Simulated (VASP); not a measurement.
A run of VASP 6.6.1:

Contents of INCAR:

```
SYSTEM = LuPd
PREC = Accurate
ENCUT = 600
EDIFF = 1E-6
ISMEAR = 1
SIGMA = 0.1
LREAL = .False.
LASPH = .True.
NELM = 80
ALGO = Fast
ISIF = 3
LWAVE = .False.
LCHARG = .False.
GGA = PS
LUSE_VDW = .True.
IVDW_NL = 2
BPARAM = 20.0
CPARAM = 0.0093
IBRION = 2
NSW = 60
EDIFFG = -0.005
```

File LuPd.cif:

```cif
data_LuPd
_cell_length_a 3.41500000
_cell_length_b 3.41500000
_cell_length_c 3.41500000
_cell_angle_alpha 90.00000000
_cell_angle_beta 90.00000000
_cell_angle_gamma 90.00000000
_space_group_name_H-M_alt 'Pm-3m'
_space_group_name_Hall '-P 4 2 3'
_space_group_IT_number 221
loop_
_space_group_symop_operation_xyz
'x,y,z'
'-x,-y,-z'
'-y,x,z'
'y,-x,-z'
'-x,-y,z'
'x,y,-z'
'y,-x,z'
'-y,x,-z'
'x,-y,-z'
'-x,y,z'
'-y,-x,-z'
'y,x,z'
'-x,y,-z'
'x,-y,z'
'y,x,-z'
'-y,-x,z'
'z,x,y'
'-z,-x,-y'
'z,-y,x'
'-z,y,-x'
'z,-x,-y'
'-z,x,y'
'z,y,-x'
'-z,-y,x'
'-z,x,-y'
'z,-x,y'
'-z,-y,-x'
'z,y,x'
'-z,-x,y'
'z,x,-y'
'-z,y,x'
'z,-y,-x'
'y,z,x'
'-y,-z,-x'
'x,z,-y'
'-x,-z,y'
'-y,z,-x'
'y,-z,x'
'-x,z,y'
'x,-z,-y'
'-y,-z,x'
'y,z,-x'
'-x,-z,-y'
'x,z,y'
'y,-z,-x'
'-y,z,x'
'x,-z,y'
'-x,z,-y'
loop_
_atom_site_label
_atom_site_type_symbol
_atom_site_symmetry_multiplicity
_atom_site_Wyckoff_symbol
_atom_site_fract_x
_atom_site_fract_y
_atom_site_fract_z
_atom_site_occupancy
Lu1 Lu 1 a 0.0000000000 0.0000000000 0.0000000000 1
Pd1 Pd 1 b 0.5000000000 0.5000000000 0.5000000000 1
```

Contents of KPOINTS:

```
Automatic mesh
0
Gamma
  8 8 8
  0 0 0
```

The input POSCAR:

```
Lu Pd
 1.0000000000000000
     3.4150000000000000    0.0000000000000000    0.0000000000000000
     0.0000000000000000    3.4150000000000000    0.0000000000000000
     0.0000000000000000    0.0000000000000000    3.4150000000000000
 Lu  Pd 
   1   1
Cartesian
  0.0000000000000000  0.0000000000000000  0.0000000000000000
  1.7075000000000000  1.7075000000000000  1.7075000000000000
```

Potentials or basis: VASP PAW PBE potentials, release 64 (Lu_3, Pd), 4f in core.

Run with:

```console
$ ase convert -i cif -o vasp LuPd.cif POSCAR
$ cat potpaw_PBE.64/Lu_3/POTCAR potpaw_PBE.64/Pd/POTCAR > POTCAR
$ mpirun -np 1 vasp_std > vasp.out
```

Hardware: 1 thread of Intel(R) Xeon(R) 6975P-C (Granite Rapids), on a shared host.

Q: How long does it take, and how much memory?

A: It took 75 s on 1 thread of Intel(R) Xeon(R) 6975P-C (Granite Rapids), on a shared host, peak memory 0.28 GiB. Counts: scf iterations 35, k points 35, ion steps 3.
